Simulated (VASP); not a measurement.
# Which magnetic order does Mn2P take?

Wanted: the lowest of several collinear orders of Mn2P. The start is a cell from a database of measured crystal structures.

Calculated with VASP 6.6.1; LDA, spin-polarised, from parallel moments; plane waves and PAW (Mn, P), in the first sound run; inputs show where later runs differ.

Most raw output is cut from this account.

## Step 1: Starting point

Symmetry: P-62m, No. 189, hexagonal system. The conventional cell has a = 6.074 Å, b = 6.074 Å, c = 3.454 Å, α = 90.00°, β = 90.00°, γ = 120.00°. Nearest to Mn lie 4 P at 2.30 to 2.32 Å and 4 Mn at 2.68 to 2.69 Å. Nearest to Mn lie 5 P at 2.46 to 2.53 Å and 2 Mn at 2.69 Å. P has 9 Mn at 2.30 to 2.53 Å nearest. Nearest to P lie 9 Mn at 2.32 to 2.46 Å. Farther neighbours are not listed.

As a file:

```xyz
9
Lattice="6.0740 0.0000 0.0000 -3.0370 5.2602 0.0000 0.0000 0.0000 3.4540" Properties=species:S:1:pos:R:3 pbc="T T T"
Mn   -0.7732    1.3393    0.0000
Mn    2.2638    3.9210    0.0000
Mn    1.5464    0.0000    0.0000
Mn   -1.8049    3.1262    1.7270
Mn    1.2321    2.1341    1.7270
Mn    3.6098    0.0000    1.7270
P     3.0370    1.7534    0.0000
P     0.0000    3.5068    0.0000
P     0.0000    0.0000    1.7270
```

## Step 2: Magnetic order, start order fm, signs ++++++

Each run starts from other signs of the moments at the same geometry and cutoff; gentle mixing helps it keep them. Any wave vector in a name is a fraction of the reciprocal vectors of the first cell as typed.

INCAR reads:

```
SYSTEM = Mn2P
PREC = Normal
ENCUT = 350
EDIFF = 1E-06
NELM = 150
ISMEAR = 0
SIGMA = 0.05
LREAL = .FALSE.
ALGO = Normal
GGA = CA
NBANDS = 42
ISPIN = 2
MAGMOM = 4 4 4 4 4 4 0 0 0
LMAXMIX = 4
LORBIT = 11
LWAVE = .FALSE.
LCHARG = .TRUE.
KPAR = 2
AMIX = 0.2
BMIX = 1E-04
AMIX_MAG = 0.8
BMIX_MAG = 1E-04
```

POSCAR reads:

```
Mn2P
1.0
    6.0740000000      0.0000000000      0.0000000000
   -3.0370000000      5.2602383026      0.0000000000
    0.0000000000      0.0000000000      3.4540000000
Mn P
6 3
Direct
    0.0000000000      0.2546000000      0.0000000000
    0.7454000000      0.7454000000      0.0000000000
    0.2546000000      0.0000000000      0.0000000000
    0.0000000000      0.5943000000      0.5000000000
    0.4057000000      0.4057000000      0.5000000000
    0.5943000000      0.0000000000      0.5000000000
    0.6666666667      0.3333333333      0.0000000000
    0.3333333333      0.6666666667      0.0000000000
    0.0000000000      0.0000000000      0.5000000000
```

KPOINTS reads:

```
Automatic mesh
0
Gamma
3 3 5
0 0 0
```

Potentials, in the order of the species: Mn and P (LDA family, release 64).

Started as:

```sh
$ mpirun -np 2 vasp_std
```

Elapsed: 29 s, on 2 MPI ranks of AMD EPYC 7R43, shared host; peak memory 0.24 GiB.

The magnetic state follows from one typed start and may not be the lowest. The k-mesh is coarse for a metal. The data set Mn keeps the semicore shell frozen, which is cheaper and a little less accurate.

Numbers from this step:

```yaml
electronic_cycles: 20
electrons: 57
free_energy_toten: -82.3256 eV
energy_at_zero_smearing: -82.3207 eV
fermi_energy: 7.956 eV
moment_of_the_cell_from_the_last_line_of_the_log: 8.609 μB
metallic: yes
```

Spin moment in the PAW sphere by atom:

```
atom  spin moment in the PAW sphere (μB)
 Mn1                                0.23
 Mn2                                0.23
 Mn3                                0.23
 Mn4                                2.60
 Mn5                                2.60
 Mn6                                2.60
  P7                               -0.04
  P8                               -0.04
  P9                               -0.03
```

Force by atom:

```
atom  x (eV/Å)  y (eV/Å)  z (eV/Å)   size
 Mn1     0.231    -0.400     0.000  0.461
 Mn2     0.231     0.400     0.000  0.461
 Mn3    -0.461     0.000     0.000  0.461
 Mn4    -0.084     0.146     0.000  0.168
 Mn5    -0.084    -0.146     0.000  0.168
 Mn6     0.168     0.000     0.000  0.168
  P7     0.000     0.000     0.000  0.000
  P8     0.000     0.000     0.000  0.000
  P9     0.000     0.000     0.000  0.000
```

Spin density in the ab plane at fractional z = 0.000, with atoms of Mn and P within 0.2 Å of it.

Ten even steps from '_' (-0.02 e/Å³) to '@' (0.31 e/Å³), each cell a mean:
```
____::##@@==______________________
__..==##**::____________..::..____
____..::::..__________::****....__
____________________..**@@%%**::__
__________________..--##@@@@**..__
__________________......##**::____
______________________..--..______
______________________....________
__________________________________
__..::..__________________________
__++==..__________________________
**@@++..____________________..::==
@@%%--______________________::**@@
--::______......____________::####
________--++==::____________..==::
______::%%@@++..______________..__
______--@@**______________________
```
Columns run along a (6.1 Å), rows up along b (6.1 Å). Atoms in or near the plane, at fractional coordinates: Mn at (0.00, 0.25), Mn at (0.75, 0.75), Mn at (0.25, 0.00), P at (0.67, 0.33), P at (0.33, 0.67).

Valence density in the ab plane at fractional z = 0.000, with atoms of Mn and P within 0.2 Å of it. It is the smooth field of the valence electrons, not physical close to the nuclei.

Ten even steps from '0' (-0.1 e/Å³) to '9' (5.6 e/Å³), each cell a mean:
```
00268410000000000
00133100000001100
00111111100124310
00001111111278410
00001101111597200
00011001111452100
00011011001111000
00011110000111000
00111000000111100
01100000001111100
22100000011001101
76200000010011114
95100000111111138
52000000111100136
10001211100000112
00025621000000000
00159720000000000
```
Columns run along a (6.1 Å), rows up along b (6.1 Å). Atoms in or near the plane, at fractional coordinates: Mn at (0.00, 0.25), Mn at (0.75, 0.75), Mn at (0.25, 0.00), P at (0.67, 0.33), P at (0.33, 0.67).

The largest moment at the end is 2.60 μB, and the moments of the cell sum to 8.61 μB.

## Step 3: Magnetic order, start order AFM 1, signs ++---+

This step: LDA, spin-polarised, from moments of both signs; plane waves and PAW (Mn, P) (VASP 6.6.1).

Changes to INCAR since step 2:

```diff
@@ -12,3 +12,3 @@
 ISPIN = 2
-MAGMOM = 4 4 4 4 4 4 0 0 0
+MAGMOM = 4 4 -4 -4 -4 4 0 0 0
 LMAXMIX = 4
```

POSCAR is that of step 2.

KPOINTS is that of step 2.

Started as:

```sh
$ mpirun -np 2 vasp_std
```

The job ended after 61 s (2 MPI ranks; peak memory 0.26 GiB).

Numbers from this step:

| Item | Value |
| --- | --- |
| electronic cycles | 34 |
| free energy (TOTEN) | -82.3978 eV |
| energy at zero smearing | -82.3940 eV |
| Fermi energy | 7.886 eV |
| moment of the cell, from the last line of the log | -3.067 μB |

Spin moment in the PAW sphere by atom:

```
atom  spin moment in the PAW sphere (μB)
 Mn1                               -0.75
 Mn2                               -0.75
 Mn3                                0.90
 Mn4                               -2.55
 Mn5                               -2.55
 Mn6                                2.65
  P7                                0.02
  P8                                0.02
  P9                                0.01
```

Force by atom:

```
atom  x (eV/Å)  y (eV/Å)  z (eV/Å)   size
 Mn1    -0.098     0.104     0.000  0.143
 Mn2    -0.098    -0.104     0.000  0.143
 Mn3     0.124     0.000     0.000  0.124
 Mn4    -0.121    -0.078     0.000  0.144
 Mn5    -0.121     0.078     0.000  0.144
 Mn6     0.031     0.000     0.000  0.031
  P7     0.039     0.115     0.000  0.121
  P8     0.039    -0.115     0.000  0.121
  P9     0.204     0.000     0.000  0.204
```

Spin density in the ab plane at fractional z = 0.000, with atoms of Mn and P within 0.2 Å of it.

Ten even steps from '_' (-0.9 e/Å³) to '@' (1.1 e/Å³), each cell a mean:
```
====**##%%**++====================
====++++++========================
========================--::::--==
======================--..__::====
======================::__..--====
====================--::::--======
======================--==========
==================================
==================================
==================================
------============================
__..--==========================::
__::==========================--__
::--==========================--..
--========++==================----
======++**##++====================
====++##@@@@**====================
```
Columns run along a (6.1 Å), rows up along b (6.1 Å). Atoms in or near the plane, at fractional coordinates: Mn at (0.00, 0.25), Mn at (0.75, 0.75), Mn at (0.25, 0.00), P at (0.67, 0.33), P at (0.33, 0.67).

Valence density in the ab plane at fractional z = 0.000, with atoms of Mn and P within 0.2 Å of it. It is the smooth field of the valence electrons, not physical close to the nuclei.

Ten even steps from '0' (-0.1 e/Å³) to '9' (5.6 e/Å³), each cell a mean:
```
00268410000000000
00233100000001100
00111111100124310
00001111111278410
00001101111597200
00011001111452100
00011011001111000
00011110000111000
00111000000111100
01100000001111100
22100000011001101
76200000010011114
95100000111111138
52000001111100136
10001211100000112
00025621000000000
00159720000000000
```
Columns run along a (6.1 Å), rows up along b (6.1 Å). Atoms in or near the plane, at fractional coordinates: Mn at (0.00, 0.25), Mn at (0.75, 0.75), Mn at (0.25, 0.00), P at (0.67, 0.33), P at (0.33, 0.67).

The largest moment at the end is 2.65 μB, and the moments of the cell sum to -3.07 μB.

## Step 4: Magnetic order, start order AFM 2, signs +++---

Changes to INCAR since step 3:

```diff
@@ -12,3 +12,3 @@
 ISPIN = 2
-MAGMOM = 4 4 -4 -4 -4 4 0 0 0
+MAGMOM = 4 4 4 -4 -4 -4 0 0 0
 LMAXMIX = 4
@@ -16,3 +16,3 @@
 LWAVE = .FALSE.
-LCHARG = .TRUE.
+LCHARG = .FALSE.
 KPAR = 2
```

POSCAR is that of step 3.

KPOINTS is that of step 3.

Started as:

```sh
$ mpirun -np 2 vasp_std
```

It took 40 s on 2 MPI ranks; peak memory 0.25 GiB.

Spin moment in the PAW sphere by atom:

```
atom  spin moment in the PAW sphere (μB)
 Mn1                               -0.23
 Mn2                               -0.23
 Mn3                               -0.23
 Mn4                               -2.60
 Mn5                               -2.60
 Mn6                               -2.60
  P7                                0.04
  P8                                0.04
  P9                                0.03
```

The largest moment at the end is 2.60 μB, and the moments of the cell sum to -8.61 μB.

## Step 5: Magnetic order, start order AFM 3, signs ++-+--

Changes to INCAR since step 4:

```diff
@@ -12,3 +12,3 @@
 ISPIN = 2
-MAGMOM = 4 4 4 -4 -4 -4 0 0 0
+MAGMOM = 4 4 -4 4 -4 -4 0 0 0
 LMAXMIX = 4
```

POSCAR is that of step 4.

KPOINTS is that of step 4.

Started as:

```sh
$ mpirun -np 2 vasp_std
```

It took 88 s on 2 MPI ranks; peak memory 0.28 GiB; 2.9 min of CPU time.

The largest moment at the end is 2.65 μB, and the moments of the cell sum to -3.07 μB.

## Step 6: Magnetic order, start order ferri 4, signs ++-++-

Changes to INCAR since step 5:

```diff
@@ -12,3 +12,3 @@
 ISPIN = 2
-MAGMOM = 4 4 -4 4 -4 -4 0 0 0
+MAGMOM = 4 4 -4 4 4 -4 0 0 0
 LMAXMIX = 4
```

POSCAR is that of step 5.

KPOINTS is that of step 5.

Started as:

```sh
$ mpirun -np 2 vasp_std
```

The job ended after 34 s (2 MPI ranks; peak memory 0.26 GiB; 67 s of CPU time).

The largest moment at the end is 2.65 μB, and the moments of the cell sum to 3.07 μB.

## Step 7: Side by side

Times are for 2 MPI ranks of AMD EPYC 7R43, shared host. Results by setting:

```
no.  start order  energy at zero smearing less the lowest (eV)  moment of the cell, from the last line of the log (μB)  time  memory (GiB)
  1           fm                                       0.07335                                                   8.609  29 s          0.24
  2        afm 1                                             0                                                  -3.067  61 s          0.26
  3        afm 2                                       0.07336                                                  -8.607  40 s          0.25
  4        afm 3                                       5.70e-6                                                  -3.068  88 s          0.28
  5      ferri 4                                       8.54e-6                                                   3.067  34 s          0.26
```

## Step 8: No spin polarisation

This step: LDA, no spin polarisation; plane waves and PAW (Mn, P) (VASP 6.6.1).

A run without spin shows what magnetism as such gains.

Changes to INCAR since step 6:

```diff
@@ -10,6 +10,3 @@
 GGA = CA
-NBANDS = 42
-ISPIN = 2
-MAGMOM = 4 4 -4 4 4 -4 0 0 0
-LMAXMIX = 4
+NBANDS = 37
 LORBIT = 11
```

POSCAR is that of step 6.

KPOINTS is that of step 6.

Started as:

```sh
$ mpirun -np 2 vasp_std
```

It took 12 s on 2 MPI ranks; peak memory 0.2 GiB; 24 s of CPU time.

This run has no spin polarisation, although Mn can carry a moment. Its electron count is odd, so without a moment it is a metal by construction.

Numbers from this step:

| Property | Result |
| --- | --- |
| electronic cycles | 20 |
| free energy (TOTEN) | -81.1715 eV |
| energy at zero smearing | -81.1522 eV |
| Fermi energy | 7.643 eV |

Force by atom:

```
atom  x (eV/Å)  y (eV/Å)  z (eV/Å)   size
 Mn1    -0.184     0.319     0.000  0.369
 Mn2    -0.184    -0.319     0.000  0.369
 Mn3     0.369     0.000     0.000  0.369
 Mn4    -0.145     0.252     0.000  0.290
 Mn5    -0.145    -0.252     0.000  0.290
 Mn6     0.290     0.000     0.000  0.290
  P7     0.000     0.000     0.000  0.000
  P8     0.000     0.000     0.000  0.000
  P9     0.000     0.000     0.000  0.000
```

Energy at zero smearing: -81.15219 eV.

## Step 9: Summary

This step: collinear magnetic orders, LDA; plane waves and PAW (VASP 6.6.1).

No new run; the numbers come from the runs before.

This step gave:

```yaml
mean_moment_in_the_lowest_run: 1.693 μB
```

Orders, by row:

```
  order   signs  energy above the lowest (meV/magnetic atom)  total moment (μB)  mean moment on carriers (μB)  gap on the mesh (eV)  signs at the end, of the atoms given a moment
     fm  ++++++                                        12.22              8.607                         1.411                     0                                         ++++++
  afm 1  ++---+                                            0             -3.067                         1.693                     0                                         --+--+
  afm 2  +++---                                        12.23             -8.607                         1.411                     0                                         ------
  afm 3  ++-+--                                            0             -3.068                         1.692                     0                                         +--+--
ferri 4  ++-++-                                            0              3.067                         1.691                     0                                         ++-++-
     nm                                                  207                  0                             0                     0                                              -
```

## Step 10: What came out

```json
{"mean moment in the lowest run": "1.69 μB"}
```

In words: The lowest run started as afm 1 and holds 1.69 μB on average over the atoms that were given a moment; the next state, from fm, lies 12.2 meV a magnetic atom higher. The starts afm 1, afm 3 and ferri 4 ended within 0.5 meV of each other, with moments of like size, so they probably reached one state. It ends with the signs --+--+ and a net moment of 3.07 μB a cell: opposed moments that don't cancel. The starts afm 1, afm 2 and afm 3 ended with other signs than typed, or lost moments. The cell was not relaxed for each state; their pressures run from -24.4 to -23.7 GPa, which can move the order. On this k mesh the moments and energy differences of a metal are not converged, and no denser mesh was tried, so the order found is tentative. Only these collinear orders were tried, and their comparison leaves spin-orbit coupling out.

[Lines on the potential files, build, host, timing and source positions are cut from VASP's logs without a mark.]

[Logs are printed without paths, hosts, clocks, repeated set-up lines and the standing remarks that a program may print on its own settings, such as how far it seeks lower states.]

[Hosts, paths, dates, database ids (printed as entryN), source tags and the programs' standing remarks are cut or masked in the printed files.]

[Runs that stopped without an error message from VASP are left out.]

[In band tables of VASP the shares of atoms and orbitals are scaled to a sum of 1 inside the atoms' spheres.]
